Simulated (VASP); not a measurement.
# GaIr in VASP: further runs

GaIr is run at these levels: PBEsol; tasks: single point.

Program: VASP 6.6.1. These are calculated values, not measurements. Logs are shortened: lines on timing, memory, paths and dates and some standing lists are left out, and cuts for length are marked.

### 1 The cell of the first run

The structure is trigonal, space group R-3m (No. 166). Conventional cell: a = 4.206 Å, b = 4.206 Å, c = 5.307 Å, α = 90.00°, β = 90.00°, γ = 120.00°. Ga (site symmetry -3m) has 8 Ir at 2.58 to 2.65 Å and 6 Ga at 3.00 Å within 3.4 Å. Ir (site symmetry -3m) has 8 Ga at 2.58 to 2.65 Å and 6 Ir at 3.00 Å within 3.4 Å.

### 2 Single point, PBEsol (equal xy, yz and zx shear strains of +2 %)

File INCAR:

```
SYSTEM = GaIr
  PREC = Accurate
  ENCUT = 520
  EDIFF = 1E-7
  ISMEAR = -1
  SIGMA = 0.05
  LREAL = .False.
  LASPH = .True.
  NELM = 100
  ALGO = Normal
  ISIF = 2
  LWAVE = .False.
  LCHARG = .True.
  GGA = PS
  LELF = .True.
  LVHAR = .True.
  NBANDS = 18
```

File KPOINTS:

```
regular mesh
0
Gamma
  12 12 12
  0 0 0
```

File POSCAR:

```
GaIr
1.0
    3.0040000000      0.0300400000      0.0300400000
    0.0300400000      3.0040000000      0.0300400000
    0.0300400000      0.0300400000      3.0040000000
Ga Ir
1 1
Direct
    0.0000000000      0.0000000000      0.0000000000
    0.5000000000      0.5000000000      0.5000000000
```

Potentials or basis: VASP PAW PBE potentials, release 64 (Ga_d, Ir).

Command:

```
$ cat potpaw_PBE.64/Ga_d/POTCAR potpaw_PBE.64/Ir/POTCAR > POTCAR
$ mpirun -np 1 vasp_std > vasp.out
```

OUTCAR:

```text
SYSTEM = GaIr
   PREC = Accurate
   ENCUT = 520
   EDIFF = 1E-7
   ISMEAR = -1
   LREAL = .False.
   LASPH = .True.
   NELM = 100
   ISIF = 2
   GGA = PS

 ion  position               nearest neighbor table
   1  0.000  0.000  0.000-   2 2.58   2 2.58   2 2.58   2 2.58   2 2.58   2 2.58   2 2.65   2 2.65

   2  0.500  0.500  0.500-   1 2.58   1 2.58   1 2.58   1 2.58   1 2.58   1 2.58   1 2.65   1 2.65

  LATTYP: Found a trigonal (rhomboedric) cell.
 ALAT       =     3.0043003850
 COS(alpha) =     0.0200959808

  Lattice vectors:

 A1 = (   3.0040000000,   0.0300400000,   0.0300400000)
 A2 = (   0.0300400000,   3.0040000000,   0.0300400000)
 A3 = (   0.0300400000,   0.0300400000,   3.0040000000)

Analysis of symmetry for initial positions (statically):
=====================================================================
 Subroutine PRICEL returns:
 Original cell was already a primitive cell.

 Routine SETGRP: Setting up the symmetry group for a
 trigonal (rhombohedral) supercell.

 Subroutine GETGRP returns: Found 12 space group operations
 (whereof 12 operations were pure point group operations)
 out of a pool of 12 trial point group operations.

The static configuration has the point symmetry D_3d.

Analysis of symmetry for dynamics (positions and initial velocities):
=====================================================================
 Subroutine PRICEL returns:
 Original cell was already a primitive cell.

 Routine SETGRP: Setting up the symmetry group for a
 trigonal (rhombohedral) supercell.

 Subroutine GETGRP returns: Found 12 space group operations
 (whereof 12 operations were pure point group operations)
 out of a pool of 12 trial point group operations.

The dynamic configuration has the point symmetry D_3d.

 Subroutine INISYM returns: Found 12 space group operations
 (whereof 12 operations are pure point group operations),
 and found     1 'primitive' translations

----------------------------------------------------------------------------------------

                                     Primitive cell

  volume of cell :      27.1001

  direct lattice vectors                    reciprocal lattice vectors
     3.004000000  0.030040000  0.030040000     0.332955412 -0.003296588 -0.003296588
     0.030040000  3.004000000  0.030040000    -0.003296588  0.332955412 -0.003296588
     0.030040000  0.030040000  3.004000000    -0.003296588 -0.003296588  0.332955412

  length of vectors
     3.004300385  3.004300385  3.004300385     0.332988050  0.332988050  0.332988050

  position of ions in fractional coordinates (direct lattice)
     0.000000000  0.000000000  0.000000000
     0.500000000  0.500000000  0.500000000

  ion indices of the primitive-cell ions
   primitive index   ion index
                 1           1
                 2           2

----------------------------------------------------------------------------------------

 KPOINTS: regular mesh

Automatic generation of k-mesh.
 Grid dimensions read from file:
 generate k-points for:   12   12   12

 Generating k-lattice:

  Cartesian coordinates                     Fractional coordinates (reciprocal lattice)
     0.027746284 -0.000274716 -0.000274716     0.083333333  0.000000000  0.000000000
    -0.000274716  0.027746284 -0.000274716     0.000000000  0.083333333  0.000000000
    -0.000274716 -0.000274716  0.027746284     0.000000000  0.000000000  0.083333333

  Length of vectors
     0.027749004  0.027749004  0.027749004

  Shift w.r.t. Gamma in fractional coordinates (k-lattice)
     0.000000000  0.000000000  0.000000000

 Subroutine IBZKPT returns following result:
 ===========================================

 Found    189 irreducible k-points:

 Following reciprocal coordinates:
            Coordinates               Weight
  0.000000  0.000000  0.000000      1.000000
  0.083333 -0.000000 -0.000000      6.000000
  0.166667  0.000000  0.000000      6.000000
  0.250000  0.000000  0.000000      6.000000
  0.333333 -0.000000 -0.000000      6.000000
  0.416667 -0.000000  0.000000      6.000000
[... 16 lines left out ...]
  0.500000  0.166667  0.000000     12.000000
 -0.416667  0.166667  0.000000     12.000000
 [... further k-points ...]
   k-points           NKPTS =    189   k-points in BZ     NKDIM =    189   number of bands    NBANDS=     18
   number of dos      NEDOS =    301   number of ions     NIONS =      2
   total plane-waves  NPLWV =  13824
   dimension x,y,z NGX =    24 NGY =   24 NGZ =   24
   dimension x,y,z NGXF=    48 NGYF=   48 NGZF=   48
   ions per type =               1   1
   NGX,Y,Z   is equivalent  to a cutoff of  13.28, 13.28, 13.28 a.u.
   NGXF,Y,Z  is equivalent  to a cutoff of  26.56, 26.56, 26.56 a.u.
 SYSTEM =  GaIr
   PREC   = accura    normal or accurate (medium, high low for compatibility)
   ISTART =      0    job   : 0-new  1-cont  2-samecut
   ICHARG =      2    charge: 1-file 2-atom 10-const
   ISPIN  =      1    spin polarized calculation?
   LNONCOLLINEAR =      F non collinear calculations
   LSORBIT =      F    spin-orbit coupling
   LASPH  =      T    aspherical Exc in radial PAW
   ENCUT  =  520.0 eV  38.22 Ry    6.18 a.u.   5.59  5.59  5.59*2*pi/ulx,y,z
   NELM   =    100;   NELMIN=  2; NELMDL= -5     # of ELM steps
   EDIFF  = 0.1E-06   stopping-criterion for ELM
   LREAL  =      F    real-space projection
   EDIFFG = 0.1E-05   stopping-criterion for IOM
   NSW    =      0    number of steps for IOM
   IBRION =     -1    ionic relax: 0-MD 1-quasi-New 2-CG
   NFREE  =      0    steps in history (QN), initial steepest desc. (CG)
   ISIF   =      2    stress and relaxation
   ISYM   =      2    0-nonsym 1-usesym 2-fastsym
   POTIM  = 0.5000    time-step for ionic-motion
   TEBEG  =    0.0;   TEEND  =   0.0 temperature during run
   PSTRESS=    0.0 pullay stress
   NELECT =      22.0000    total number of electrons
   NUPDOWN=      -1.0000    fix difference up-down
   EMIN   =  10.00;   EMAX   =-10.00  energy-range for DOS
   EFERMI =   0.00;   METHOD = LEGACY
   ISMEAR =    -1;   SIGMA  =   0.05  broadening in eV -4-tet -1-fermi 0-gaus
   EFERMI_NEDOS =   21; number of points for ismear=-14 and -15
   IALGO  =     38    algorithm
   IMIX   =      4    mixing-type and parameters
     AMIX     =   0.40;   BMIX     =  1.00
     AMIX_MAG =   1.60;   BMIX_MAG =  1.00
  volume/ion in A,a.u.               =      13.55        91.44
  Fermi-wavevector in a.u.,A,eV,Ry     =   1.527187  2.885965 31.732878  2.332301
  Thomas-Fermi vector in A             =   2.635118
   LORBIT       =      0    0 simple, 1 ext, 2 COOP (PROOUT), +10 PAW based schemes
   GGA     = PS    functional components
   LHFCALC =     F    Hartree Fock is set to
   AEXX    =    0.0000 exact exchange contribution
   IVDW    =     0    specifies the selected vdW correction
   LEPSILON=     F    determine dielectric tensor
   LRPA    =     F    only Hartree local field effects (RPA)
 non-spin polarized calculation
  energy-cutoff  :      520.00
  volume of cell :       27.10
 maximum number of plane-waves:       751
   NGX = 11   NGY = 11   NGZ = 11

 number of electron      22.0000002 magnetization

 Free energy of the ion-electron system (eV)
  ---------------------------------------------------
  ext. energy  EPLUGINS =         0.00000000
  ---------------------------------------------------
  free energy    TOTEN  =       -13.97699566 eV

  energy without entropy =      -13.97193503  energy(sigma->0) =      -13.97446535

 E-fermi :  10.0633     XC(G=0): -13.6577

 val. band max:       10.0289410087   @ k =   0.5000   0.4167   0.0833
 cond. band min:      10.0854606769   @ k =  -0.4167   0.5000   0.3333
 fundamental gap:      0.0565196682
 Fermi energy:        10.0633051862

 k-point     1 :       0.0000    0.0000    0.0000
  band No.  band energies     occupation
      1      -5.5642      2.00000
      2      -5.5642      2.00000
      3      -5.3018      2.00000
      4      -5.3018      2.00000
      5      -5.2820      2.00000
      6      -3.0586      2.00000
[... 10 lines left out ...]
     17      22.6838      0.00000
     18      27.9818      0.00000

 k-point     2 :       0.0833   -0.0000   -0.0000
  band No.  band energies     occupation
      1      -5.5593      2.00000
      2      -5.5470      2.00000
      3      -5.3048      2.00000
      4      -5.3015      2.00000
      5      -5.2839      2.00000
      6      -2.9178      2.00000
[... 10 lines left out ...]
     17      23.1836      0.00000
     18      28.1128      0.00000

 k-point     3 :       0.1667    0.0000    0.0000
  band No.  band energies     occupation
      1      -5.5460      2.00000
      2      -5.5004      2.00000
      3      -5.3130      2.00000
      4      -5.3056      2.00000
      5      -5.2838      2.00000
      6      -2.5010      2.00000
[... 10 lines left out ...]
     17      24.9026      0.00000
     18      27.9664      0.00000

 k-point     4 :       0.2500    0.0000    0.0000
  band No.  band energies     occupation
      1      -5.5277      2.00000
      2      -5.4378      2.00000
      3      -5.3241      2.00000
      4      -5.3174      2.00000
      5      -5.2773      2.00000
      6      -1.8246      2.00000
[... 375 lines left out ...]
      4      -5.3028      2.00000
      5      -5.2938      2.00000
      6       0.5439      2.00000
[... 10 lines left out ...]
     17      23.6318      0.00000
     18      24.4826      0.00000

 k-point    23 :       0.5000    0.1667    0.0000
  band No.  band energies     occupation
      1      -5.4636      2.00000
      2      -5.4093      2.00000
      3      -5.3607      2.00000
      4      -5.2997      2.00000
      5      -5.2818      2.00000
      6       1.5388      2.00000
[... 10 lines left out ...]
     17      22.7547      0.00000
     18      24.7716      0.00000

 k-point    24 :      -0.4167    0.1667    0.0000
  band No.  band energies     occupation
      1      -5.4666      2.00000
      2      -5.4018      2.00000
      3      -5.3557      2.00000
      4      -5.3009      2.00000
      5      -5.2946      2.00000
      6       0.6430      2.00000
[... 10 lines left out ...]
     17      23.4924      0.00000
     18      24.7527      0.00000

 [... further k-points ...]

------------------------ aborting loop because EDIFF is reached ----------------------------------------

  FORCE on cell =-STRESS in cart. coord.  units (eV):
  Direction    XX          YY          ZZ          XY          YZ          ZX
  --------------------------------------------------------------------------------------
  -------------------------------------------------------------------------------------
  Total        0.8339364      0.8339364      0.8339364     -0.2517678     -0.2517678     -0.2517678
  in kB       49.3029800     49.3029800     49.3029800    -14.8847141    -14.8847141    -14.8847141
  external PRESSURE =      49.3029800 kB  Pullay stress =       0.0000000 kB

 VOLUME and BASIS-vectors are now :
 -----------------------------------------------------------------------------
  energy-cutoff  :      520.00
  volume of cell :       27.10
      direct lattice vectors                 reciprocal lattice vectors
     3.004000000  0.030040000  0.030040000     0.332955412 -0.003296588 -0.003296588
     0.030040000  3.004000000  0.030040000    -0.003296588  0.332955412 -0.003296588
     0.030040000  0.030040000  3.004000000    -0.003296588 -0.003296588  0.332955412

 POSITION                                       TOTAL-FORCE (eV/Angst)
 -----------------------------------------------------------------------------------
      0.00000      0.00000      0.00000         0.000000     -0.000000      0.000000
      1.53204      1.53204      1.53204        -0.000000      0.000000      0.000000
 -----------------------------------------------------------------------------------
    total drift:                               -0.000000      0.000000     -0.000000

  FREE ENERGIE OF THE ION-ELECTRON SYSTEM (eV)
  ---------------------------------------------------
  free  energy   TOTEN  =       -13.9769956621 eV

  energy  without entropy=      -13.9719350286  energy(sigma->0) =      -13.97446535
```

It took 50 s on 1 thread of Intel Xeon 6975P-C (Granite Rapids), shared host; peak memory 0.21 GiB.

What came out:

```yaml
Free_energy: -13.9770 eV
Pressure: 4.9 GPa
Band_gap_on_the_k_mesh: zero (bands 11 and 12 overlap by 0.85 eV)
```

Stress tensor (GPa, compression positive):
```
 4.93 -1.49 -1.49
-1.49  4.93 -1.49
-1.49 -1.49  4.93
```

Caveat: the cell differs from its parent crystal (equal xy, yz and zx shear strains of +2 %); the cell stands under pressure; the PAW data sets were made with another functional, which shifts forces and pressure a little; spin-orbit coupling is left out, which moves the levels of the heavy elements.

### 3 Single point, PBEsol (equal xx and yy strain of -1 %)

File INCAR:

```
PREC = Accurate
ENCUT = 520
EDIFF = 1E-6
ISMEAR = -1
SIGMA = 0.05
LREAL = F
LASPH = T
NELM = 80
ALGO = Normal
ISIF = 2
LWAVE = F
LCHARG = F
GGA = PS
NBANDS = 18
```

File KPOINTS:

```
Automatic mesh
0
Gamma
  12 12 12
```

File POSCAR:

```
GaIr
1.0
    2.9739600000      0.0000000000      0.0000000000
    0.0000000000      2.9739600000      0.0000000000
    0.0000000000      0.0000000000      3.0040000000
Ga Ir
1 1
Direct
    0.0000000000      0.0000000000      0.0000000000
    0.5000000000      0.5000000000      0.5000000000
```

Potentials or basis: VASP PAW PBE potentials, release 64 (Ga_d, Ir).

Command:

```
$ cat potpaw_PBE.64/Ga_d/POTCAR potpaw_PBE.64/Ir/POTCAR > POTCAR
$ mpirun -np 1 vasp_std > vasp.out
```

It took 51 s on 1 thread of Intel Xeon 6975P-C (Granite Rapids), shared host; peak memory 0.22 GiB.

The run converged. Its results:

```
Free energy            : -13.9595 eV
Pressure               : 10.2 GPa
Band gap on the k mesh : zero (bands 11 and 12 overlap by 0.76 eV)
```

Stress tensor (GPa, compression positive):
```
10.49  0.00  0.00
 0.00 10.49  0.00
 0.00  0.00  9.78
```

Levels at points of the mesh, in eV from the Fermi level:
| k point | band 9 | band 10 | band 11 | band 12 | band 13 | band 14 |
| --- | --- | --- | --- | --- | --- | --- |
| (0.00, 0.00, 0.00) | -1.57 | -1.57 | -1.51 | 3.58 | 3.89 | 3.89 |
| (0.50, 0.00, 0.00) | -3.95 | -3.82 | -1.52 | 0.31 | 8.66 | 11.13 |
| (0.50, 0.50, 0.00) | -3.64 | -2.84 | -2.84 | -0.17 | 3.06 | 3.71 |
| (0.00, 0.00, 0.50) | -3.81 | -3.81 | -1.47 | 0.11 | 8.72 | 11.24 |
| (0.50, 0.00, 0.50) | -3.66 | -2.78 | -2.74 | -0.24 | 2.90 | 3.70 |
| (0.50, 0.50, 0.50) | -1.69 | -0.14 | -0.06 | 3.43 | 3.46 | 3.46 |

Caveat: the cell differs from its parent crystal (equal xx and yy strain of -1 %); the cell stands under pressure; the PAW data sets were made with another functional, which shifts forces and pressure a little; spin-orbit coupling is left out, which moves the levels of the heavy elements.
